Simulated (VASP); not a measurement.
Here is a VASP 6.6.1 calculation.

The input INCAR:

```
PREC     = Accurate       # precision mode
ENCUT    = 520            # plane-wave cutoff, eV
EDIFF    = 1E-7           # SCF threshold, eV
ISMEAR   = -1             # smearing method
SIGMA    = 0.05           # smearing width, eV
LREAL    = Auto         
LASPH    = True           # aspherical terms in the spheres
NELM     = 100            # most SCF steps
ALGO     = Normal         # electronic algorithm
ISIF     = 2              # what is computed and relaxed
LWAVE    = False          # write WAVECAR
LCHARG   = False          # write CHGCAR
GGA      = PE             # functional
NBANDS   = 72             # bands
```

KPOINTS

```
Automatic mesh
0
Gamma
  2 2 2
```

POSCAR

```
La7P8
1.0
    0.0000000000      5.9839240000      5.9839240000
    5.9839240000      0.0000000000      5.9839240000
    5.9839240000      5.9839240000      0.0000000000
La P
7 8
Direct
   -0.0116225574     -0.0114572812     -0.0116539749
   -0.0003924682      0.2494549563      0.2492490713
    0.0107920823      0.5103530727      0.5101585515
    0.5325975898     -0.0114522678     -0.0116506326
    0.4995505458     -0.0313191645      0.5300203512
    0.4995509635      0.5302249828     -0.0315209551
    0.4665642478      0.5103539082      0.5101607240
    0.3197021720      0.2494587999      0.2492525807
    0.2386156642      0.2285964862      0.7919864958
    0.2386146615      0.7921855291      0.2283991241
    0.2379791254      0.7494527003      0.7492491549
    0.6794335957      0.2494537030      0.2492488207
    0.7604941172      0.2703037338      0.7065223422
    0.7604947021      0.7067167798      0.2701077921
    0.7610669019      0.7494567946      0.7492492385
```

Potentials or basis: VASP PAW PBE potentials, release 64 (La, P).

Command:

```sh
$ cat potpaw_PBE.64/La/POTCAR potpaw_PBE.64/P/POTCAR > POTCAR
$ mpirun -np 1 vasp_std > vasp.out
```

(1) What does it give for the largest force?

(2) What does it give for the band gap on the k mesh?

(3) What does it give for the pressure?

## Answers

(1) 0.024 eV/Å.

(2) none (metal or under the smearing width).

(3) 1.7 GPa.

Caveat: the k mesh is coarse (spacing up to 0.45 Å⁻¹), so the values aren't converged.

Cost: the PBE single point behind this (15 atoms in its input) needed 11 min on one MPI rank of Intel Xeon 6975P-C (Granite Rapids). The host was shared, so the time is rough.
